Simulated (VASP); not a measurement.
# YAu (Pm-3m) in VASP: notebook

YAu is run at these levels: PBEsol+D3(BJ), PBEsol, LDA; tasks: single point, relaxation of cell and atoms.

Everything below comes from runs of VASP 6.6.1. Logs are shortened: lines on timing, memory, paths and dates and some standing lists are left out, and cuts for length are marked.

## Step 1: The cell of the first run

The structure is cubic, space group Pm-3m (No. 221). The conventional cell has a = 3.504 Å, b = 3.504 Å, c = 3.504 Å, α = 90.00°, β = 90.00°, γ = 90.00°. Y (site symmetry m-3m) has 8 Au at 3.03 Å and 6 Y at 3.50 Å within 4.0 Å. Au (site symmetry m-3m) has 8 Y at 3.03 Å and 6 Au at 3.50 Å within 4.0 Å.

## Step 2: Single point, PBEsol+D3(BJ)

File INCAR:

```
PREC = Accurate ; ENCUT = 520
EDIFF = 1E-6 ; ISMEAR = 0
SIGMA = 0.05 ; LREAL = F
LASPH = T ; NELM = 80
ALGO = Normal ; ISIF = 2
LWAVE = F ; LCHARG = F
GGA = PS ; IVDW = 12
NBANDS = 18
```

File KPOINTS:

```
regular mesh
0
Gamma
  7 7 7
```

File POSCAR:

```
YAu
1.0
    3.5038626894      0.0000000000      0.0000000000
    0.0000000000      3.5038626894      0.0000000000
    0.0000000000      0.0000000000      3.5038626894
Y Au
1 1
Direct
    0.5000000000      0.5000000000      0.5000000000
    0.0000000000      0.0000000000      0.0000000000
```

Potentials or basis: VASP PAW PBE potentials, release 64 (Y_sv, Au).

Launch:

```sh
$ cat potpaw_PBE.64/Y_sv/POTCAR potpaw_PBE.64/Au/POTCAR > POTCAR
$ mpirun -np 1 vasp_std > vasp.out
```

OUTCAR:

```text
PREC = Accurate
   ENCUT = 520
   EDIFF = 1E-6
   ISMEAR = 0
   LREAL = F
   LASPH = T
   NELM = 80
   ISIF = 2
   GGA = PS
   IVDW = 12
 IVDW          = 12

 ion  position               nearest neighbor table
   1  0.500  0.500  0.500-   2 3.03   2 3.03   2 3.03   2 3.03   2 3.03   2 3.03   2 3.03   2 3.03

   2  0.000  0.000  0.000-   1 3.03   1 3.03   1 3.03   1 3.03   1 3.03   1 3.03   1 3.03   1 3.03

  LATTYP: Found a simple cubic cell.
 ALAT       =     3.5038626894

  Lattice vectors:

 A1 = (   3.5038626894,   0.0000000000,   0.0000000000)
 A2 = (   0.0000000000,   3.5038626894,   0.0000000000)
 A3 = (   0.0000000000,   0.0000000000,   3.5038626894)

Analysis of symmetry for initial positions (statically):
=====================================================================
 Subroutine PRICEL returns:
 Original cell was already a primitive cell.

 Routine SETGRP: Setting up the symmetry group for a
 simple cubic supercell.

 Subroutine GETGRP returns: Found 48 space group operations
 (whereof 48 operations were pure point group operations)
 out of a pool of 48 trial point group operations.

The static configuration has the point symmetry O_h .

Analysis of symmetry for dynamics (positions and initial velocities):
=====================================================================
 Subroutine PRICEL returns:
 Original cell was already a primitive cell.

 Routine SETGRP: Setting up the symmetry group for a
 simple cubic supercell.

 Subroutine GETGRP returns: Found 48 space group operations
 (whereof 48 operations were pure point group operations)
 out of a pool of 48 trial point group operations.

The dynamic configuration has the point symmetry O_h .

 Subroutine INISYM returns: Found 48 space group operations
 (whereof 48 operations are pure point group operations),
 and found     1 'primitive' translations

----------------------------------------------------------------------------------------

                                     Primitive cell

  volume of cell :      43.0171

  direct lattice vectors                    reciprocal lattice vectors
     3.503862689  0.000000000  0.000000000     0.285399312  0.000000000  0.000000000
     0.000000000  3.503862689  0.000000000     0.000000000  0.285399312  0.000000000
     0.000000000  0.000000000  3.503862689     0.000000000  0.000000000  0.285399312

  length of vectors
     3.503862689  3.503862689  3.503862689     0.285399312  0.285399312  0.285399312

  position of ions in fractional coordinates (direct lattice)
     0.500000000  0.500000000  0.500000000
     0.000000000  0.000000000  0.000000000

  ion indices of the primitive-cell ions
   primitive index   ion index
                 1           1
                 2           2

----------------------------------------------------------------------------------------

 KPOINTS: regular mesh

Automatic generation of k-mesh.
 Grid dimensions read from file:
 generate k-points for:    7    7    7

 Generating k-lattice:

  Cartesian coordinates                     Fractional coordinates (reciprocal lattice)
     0.040771330  0.000000000  0.000000000     0.142857143  0.000000000  0.000000000
     0.000000000  0.040771330  0.000000000     0.000000000  0.142857143  0.000000000
     0.000000000  0.000000000  0.040771330     0.000000000  0.000000000  0.142857143

  Length of vectors
     0.040771330  0.040771330  0.040771330

  Shift w.r.t. Gamma in fractional coordinates (k-lattice)
     0.000000000  0.000000000  0.000000000

 Subroutine IBZKPT returns following result:
 ===========================================

 Found     20 irreducible k-points:

 Following reciprocal coordinates:
            Coordinates               Weight
  0.000000  0.000000  0.000000      1.000000
  0.142857  0.000000  0.000000      6.000000
  0.285714  0.000000  0.000000      6.000000
  0.428571  0.000000  0.000000      6.000000
  0.142857  0.142857  0.000000     12.000000
  0.285714  0.142857  0.000000     24.000000
[... 12 lines left out ...]
  0.428571  0.428571  0.285714     24.000000
  0.428571  0.428571  0.428571      8.000000
   k-points           NKPTS =     20   k-points in BZ     NKDIM =     20   number of bands    NBANDS=     18
   number of dos      NEDOS =    301   number of ions     NIONS =      2
   total plane-waves  NPLWV =  21952
   dimension x,y,z NGX =    28 NGY =   28 NGZ =   28
   dimension x,y,z NGXF=    56 NGYF=   56 NGZF=   56
   ions per type =               1   1
   NGX,Y,Z   is equivalent  to a cutoff of  13.29, 13.29, 13.29 a.u.
   NGXF,Y,Z  is equivalent  to a cutoff of  26.57, 26.57, 26.57 a.u.
 SYSTEM =  unknown system
   PREC   = accura    normal or accurate (medium, high low for compatibility)
   ISTART =      0    job   : 0-new  1-cont  2-samecut
   ICHARG =      2    charge: 1-file 2-atom 10-const
   ISPIN  =      1    spin polarized calculation?
   LNONCOLLINEAR =      F non collinear calculations
   LSORBIT =      F    spin-orbit coupling
   LASPH  =      T    aspherical Exc in radial PAW
   ENCUT  =  520.0 eV  38.22 Ry    6.18 a.u.   6.51  6.51  6.51*2*pi/ulx,y,z
   NELM   =     80;   NELMIN=  2; NELMDL= -5     # of ELM steps
   EDIFF  = 0.1E-05   stopping-criterion for ELM
   LREAL  =      F    real-space projection
   EDIFFG = 0.1E-04   stopping-criterion for IOM
   NSW    =      0    number of steps for IOM
   IBRION =     -1    ionic relax: 0-MD 1-quasi-New 2-CG
   NFREE  =      0    steps in history (QN), initial steepest desc. (CG)
   ISIF   =      2    stress and relaxation
   ISYM   =      2    0-nonsym 1-usesym 2-fastsym
   POTIM  = 0.5000    time-step for ionic-motion
   TEBEG  =    0.0;   TEEND  =   0.0 temperature during run
   PSTRESS=    0.0 pullay stress
   NELECT =      22.0000    total number of electrons
   NUPDOWN=      -1.0000    fix difference up-down
   EMIN   =  10.00;   EMAX   =-10.00  energy-range for DOS
   EFERMI =   0.00;   METHOD = LEGACY
   ISMEAR =     0;   SIGMA  =   0.05  broadening in eV -4-tet -1-fermi 0-gaus
   EFERMI_NEDOS =   21; number of points for ismear=-14 and -15
   IALGO  =     38    algorithm
   IMIX   =      4    mixing-type and parameters
     AMIX     =   0.40;   BMIX     =  1.00
     AMIX_MAG =   1.60;   BMIX_MAG =  1.00
  volume/ion in A,a.u.               =      21.51       145.15
  Fermi-wavevector in a.u.,A,eV,Ry     =   1.309188  2.474006 23.320017  1.713973
  Thomas-Fermi vector in A             =   2.439804
   LORBIT       =      0    0 simple, 1 ext, 2 COOP (PROOUT), +10 PAW based schemes
   GGA     = PS    functional components
   LHFCALC =     F    Hartree Fock is set to
   AEXX    =    0.0000 exact exchange contribution
   IVDW    =    12    specifies the selected vdW correction
   LEPSILON=     F    determine dielectric tensor
   LRPA    =     F    only Hartree local field effects (RPA)
 non-spin polarized calculation
 Gauss-broadening in eV      SIGMA  =   0.05
  energy-cutoff  :      520.00
  volume of cell :       43.02
 maximum number of plane-waves:      1189
 NGX is ok and might be reduce to    28
   NGX = 13   NGY = 13   NGZ = 13

 number of electron      22.0000005 magnetization

 Free energy of the ion-electron system (eV)
  ---------------------------------------------------
  ext. energy  EPLUGINS =         0.00000000
  ---------------------------------------------------
  free energy    TOTEN  =       -12.43063377 eV

  energy without entropy =      -12.42951523  energy(sigma->0) =      -12.43007450

 E-fermi :   6.6219     XC(G=0): -11.4536

 val. band max:        6.6069155495   @ k =   0.4286   0.0000   0.0000
 cond. band min:       6.7035368863   @ k =   0.2857   0.1429   0.1429
 fundamental gap:      0.0966213368
 Fermi energy:         6.6218920950

 k-point     1 :       0.0000    0.0000    0.0000
  band No.  band energies     occupation
      1     -36.1285      2.00000
      2     -15.9928      2.00000
      3     -15.9928      2.00000
      4     -15.9928      2.00000
      5      -1.1993      2.00000
      6       0.6987      2.00000
[... 10 lines left out ...]
     17      12.5597      0.00000
     18      12.5597      0.00000

 k-point     2 :       0.1429    0.0000    0.0000
  band No.  band energies     occupation
      1     -36.1224      2.00000
      2     -16.0791      2.00000
      3     -15.9878      2.00000
      4     -15.9878      2.00000
      5      -0.8450      2.00000
      6       0.7814      2.00000
[... 10 lines left out ...]
     17      14.1940      0.00000
     18      14.1940      0.00000

 k-point     3 :       0.2857    0.0000    0.0000
  band No.  band energies     occupation
      1     -36.1086      2.00000
      2     -16.2672      2.00000
      3     -15.9765      2.00000
      4     -15.9765      2.00000
      5       0.0818      2.00000
      6       0.9822      2.00000
[... 10 lines left out ...]
     17      16.5011      0.00000
     18      16.5011      0.00000

 k-point     4 :       0.4286    0.0000    0.0000
  band No.  band energies     occupation
      1     -36.0975      2.00000
      2     -16.4126      2.00000
      3     -15.9674      2.00000
      4     -15.9674      2.00000
      5       0.9060      2.00000
      6       1.1621      2.00000
[... 10 lines left out ...]
     17      17.7707      0.00000
     18      18.0227      0.00000

 k-point     5 :       0.1429    0.1429    0.0000
  band No.  band energies     occupation
      1     -36.1164      2.00000
      2     -16.0818      2.00000
      3     -16.0617      2.00000
      4     -15.9820      2.00000
      5      -0.5251      2.00000
      6       0.8999      2.00000
[... 10 lines left out ...]
     17      13.3926      0.00000
     18      15.0129      0.00000

 k-point     6 :       0.2857    0.1429    0.0000
  band No.  band energies     occupation
      1     -36.1029      2.00000
      2     -16.2556      2.00000
      3     -16.0543      2.00000
      4     -15.9692      2.00000
      5       0.2659      2.00000
      6       1.0945      2.00000
[... 10 lines left out ...]
     17      14.8698      0.00000
     18      16.7675      0.00000

 k-point     7 :       0.4286    0.1429    0.0000
  band No.  band energies     occupation
      1     -36.0921      2.00000
      2     -16.3967      2.00000
      3     -16.0415      2.00000
      4     -15.9588      2.00000
      5       0.8917      2.00000
      6       1.3180      2.00000
[... 10 lines left out ...]
     17      16.2463      0.00000
     18      17.7011      0.00000

 k-point     8 :       0.2857    0.2857    0.0000
  band No.  band energies     occupation
      1     -36.0901      2.00000
      2     -16.2419      2.00000
      3     -16.2119      2.00000
      4     -15.9527      2.00000
      5       0.5453      2.00000
      6       1.1873      2.00000
[... 10 lines left out ...]
     17      13.9162      0.00000
     18      17.3426      0.00000
[... 145 lines left out ...]
     17      13.7685      0.00000
     18      16.1773      0.00000

 k-point    16 :       0.4286    0.4286    0.1429
  band No.  band energies     occupation
      1     -36.0643      2.00000
      2     -16.3269      2.00000
      3     -16.3224      2.00000
      4     -16.0003      2.00000
      5       0.8479      2.00000
      6       0.9156      2.00000
[... 10 lines left out ...]
     17      12.7361      0.00000
     18      15.3572      0.00000

 k-point    17 :       0.2857    0.2857    0.2857
  band No.  band energies     occupation
      1     -36.0719      2.00000
      2     -16.2062      2.00000
      3     -16.1932      2.00000
      4     -16.1932      2.00000
      5       1.2980      2.00000
      6       1.5966      2.00000
[... 10 lines left out ...]
     17      15.2565      0.00000
     18      15.2565      0.00000

 k-point    18 :       0.4286    0.2857    0.2857
  band No.  band energies     occupation
      1     -36.0618      2.00000
      2     -16.3282      2.00000
      3     -16.1827      2.00000
      4     -16.1794      2.00000
      5       1.1662      2.00000
      6       1.4585      2.00000
[... 10 lines left out ...]
     17      13.6399      0.00000
     18      16.5129      0.00000

 k-point    19 :       0.4286    0.4286    0.2857
  band No.  band energies     occupation
      1     -36.0517      2.00000
      2     -16.3110      2.00000
      3     -16.3093      2.00000
      4     -16.1680      2.00000
      5       1.1779      2.00000
      6       1.4632      2.00000
[... 10 lines left out ...]
     17      13.6291      0.00000
     18      15.4873      0.00000

 k-point    20 :       0.4286    0.4286    0.4286
  band No.  band energies     occupation
      1     -36.0416      2.00000
      2     -16.2987      2.00000
      3     -16.2987      2.00000
      4     -16.2978      2.00000
      5       1.3608      2.00000
      6       1.4784      2.00000
[... 10 lines left out ...]
     17      14.7251      0.00000
     18      14.7251      0.00000

------------------------ aborting loop because EDIFF is reached ----------------------------------------

 Edisp (eV)   -1.08319

 E8    (eV) :    -0.7754

  FORCE on cell =-STRESS in cart. coord.  units (eV):
  Direction    XX          YY          ZZ          XY          YZ          ZX
  --------------------------------------------------------------------------------------
  -------------------------------------------------------------------------------------
  Total      -0.07472    -0.07472    -0.07472    -0.00000    -0.00000    -0.00000
  in kB      -2.78287    -2.78287    -2.78287    -0.00000    -0.00000    -0.00000
  external pressure =       -2.78 kB  Pullay stress =        0.00 kB

 VOLUME and BASIS-vectors are now :
 -----------------------------------------------------------------------------
  energy-cutoff  :      520.00
  volume of cell :       43.02
      direct lattice vectors                 reciprocal lattice vectors
     3.503862689  0.000000000  0.000000000     0.285399312  0.000000000  0.000000000
     0.000000000  3.503862689  0.000000000     0.000000000  0.285399312  0.000000000
     0.000000000  0.000000000  3.503862689     0.000000000  0.000000000  0.285399312

 POSITION                                       TOTAL-FORCE (eV/Angst)
 -----------------------------------------------------------------------------------
      1.75193      1.75193      1.75193         0.000000      0.000000      0.000000
      0.00000      0.00000      0.00000         0.000000      0.000000      0.000000
 -----------------------------------------------------------------------------------
    total drift:                               -0.000000      0.000000      0.000000

  FREE ENERGIE OF THE ION-ELECTRON SYSTEM (eV)
  ---------------------------------------------------
  free  energy   TOTEN  =       -13.5138246567 eV

  energy  without entropy=      -13.5127061157  energy(sigma->0) =      -13.51326539
```

Wall time 16 s (1 thread of Intel Xeon Platinum 8259CL at 2.50GHz (Skylake/Cascade Lake), shared host); peak memory 0.19 GiB.

What came out:

```
Free energy                : -13.5138 eV
Pressure                   : -0.3 GPa
Band gap on the k mesh     : zero (band 11 reaches 7.60 eV, above the bottom of band 12 at 5.10 eV)
Dispersion energy per atom : -0.542 eV
```

Levels at points of the mesh, in eV from the Fermi level:
| k point | band 8 | band 9 | band 10 | band 11 | band 12 | band 13 | band 14 | band 15 |
| --- | --- | --- | --- | --- | --- | --- | --- | --- |
| (0.00, 0.00, 0.00) | -4.56 | -4.56 | -4.56 | 0.97 | 0.97 | 4.77 | 4.77 | 4.77 |

Caveat: the PAW data sets were made with another functional, which shifts forces and pressure a little; spin-orbit coupling is left out, which moves the levels of the heavy elements; pairwise dispersion overbinds metals, which lowers pressure and volume.

## Step 3: Single point, PBEsol

This run uses another cell than the first one, of 22.39 Å³/atom, 1.041 times its volume.

File INCAR:

```
  PREC = Accurate
  ENCUT = 520
  EDIFF = 1E-6
  ISMEAR = 0
  SIGMA = 0.05
  LREAL = F
  LASPH = T
  NELM = 80
  ALGO = Normal
  ISIF = 2
  LWAVE = F
  LCHARG = F
  GGA = PS
  NBANDS = 18
```

KPOINTS is that of step 2.

File POSCAR:

```
YAu
1.0
    3.5511581971      0.0000000000      0.0000000000
    0.0000000000      3.5511581971      0.0000000000
    0.0000000000      0.0000000000      3.5511581971
Y Au
1 1
Direct
    0.5000000000      0.5000000000      0.5000000000
    0.0000000000      0.0000000000      0.0000000000
```

Potentials or basis: VASP PAW PBE potentials, release 64 (Y_sv, Au).

Launch:

```sh
$ cat potpaw_PBE.64/Y_sv/POTCAR potpaw_PBE.64/Au/POTCAR > POTCAR
$ mpirun -np 1 vasp_std > vasp.out
```

Wall time 18 s (1 thread of Intel Xeon Platinum 8259CL at 2.50GHz (Skylake/Cascade Lake), shared host); peak memory 0.17 GiB.

It converged, with:

```
Free energy            : -12.4506 eV
Pressure               : -0.2 GPa
Band gap on the k mesh : zero (band 11 reaches 7.18 eV, above the bottom of band 12 at 4.81 eV)
```

Levels at points of the mesh, in eV from the Fermi level:
```csv
k point,band 8,band 9,band 10,band 11,band 12,band 13,band 14,band 15
"(0.00, 0.00, 0.00)",-4.43,-4.43,-4.43,0.94,0.94,4.56,4.56,4.56
```

Caveat: the PAW data sets were made with another functional, which shifts forces and pressure a little; spin-orbit coupling is left out, which moves the levels of the heavy elements.

## Step 4: Single point, LDA

This run uses another cell than the first one, of 21.71 Å³/atom, 1.009 times its volume.

File INCAR:

```
SYSTEM = YAu
ALGO     = Normal         ! electronic algorithm
EDIFF    = 1E-6           ! SCF threshold, eV
ENCUT    = 520            ! plane-wave cutoff, eV
GGA      = CA             ! functional
ISIF     = 2              ! what is computed and relaxed
ISMEAR   = 0              ! smearing method
LASPH    = .True.         ! aspherical terms in the spheres
LCHARG   = .False.        ! write CHGCAR
LREAL    = .False.        ! projectors in reciprocal space
LWAVE    = .False.        ! write WAVECAR
NBANDS   = 18             ! bands
NELM     = 100            ! most SCF steps
PREC     = Accurate       ! precision mode
SIGMA    = 0.05           ! smearing width, eV
```

File KPOINTS:

```
k-points
0
Gamma
  7 7 7
  0 0 0
```

File POSCAR:

```
YAu
1.0
    3.5147481255      0.0000000000      0.0000000000
    0.0000000000      3.5147481255      0.0000000000
    0.0000000000      0.0000000000      3.5147481255
Y Au
1 1
Direct
    0.5000000000      0.5000000000      0.5000000000
    0.0000000000      0.0000000000      0.0000000000
```

Potentials or basis: VASP PAW LDA potentials, release 64 (Y_sv, Au).

Launch:

```sh
$ cat potpaw_LDA.64/Y_sv/POTCAR potpaw_LDA.64/Au/POTCAR > POTCAR
$ mpirun -np 1 vasp_std > vasp.out
```

It took 14 s on 1 thread of Intel Xeon Platinum 8259CL at 2.50GHz (Skylake/Cascade Lake), shared host; peak memory 0.16 GiB.

It converged, with:

```
Free energy            : -13.1198 eV
Pressure               : 0.1 GPa
Band gap on the k mesh : zero (band 11 reaches 7.44 eV, above the bottom of band 12 at 5.00 eV)
```

Levels at points of the mesh, in eV from the Fermi level:
| k point | band 7 | band 8 | band 9 | band 10 | band 11 | band 12 | band 13 | band 14 | band 15 | band 16 |
| --- | --- | --- | --- | --- | --- | --- | --- | --- | --- | --- |
| (0.00, 0.00, 0.00) | -5.89 | -4.56 | -4.56 | -4.56 | 0.94 | 0.94 | 4.68 | 4.68 | 4.68 | 5.90 |

Caveat: spin-orbit coupling is left out, which moves the levels of the heavy elements.

(Continued in part 2 of 2.)
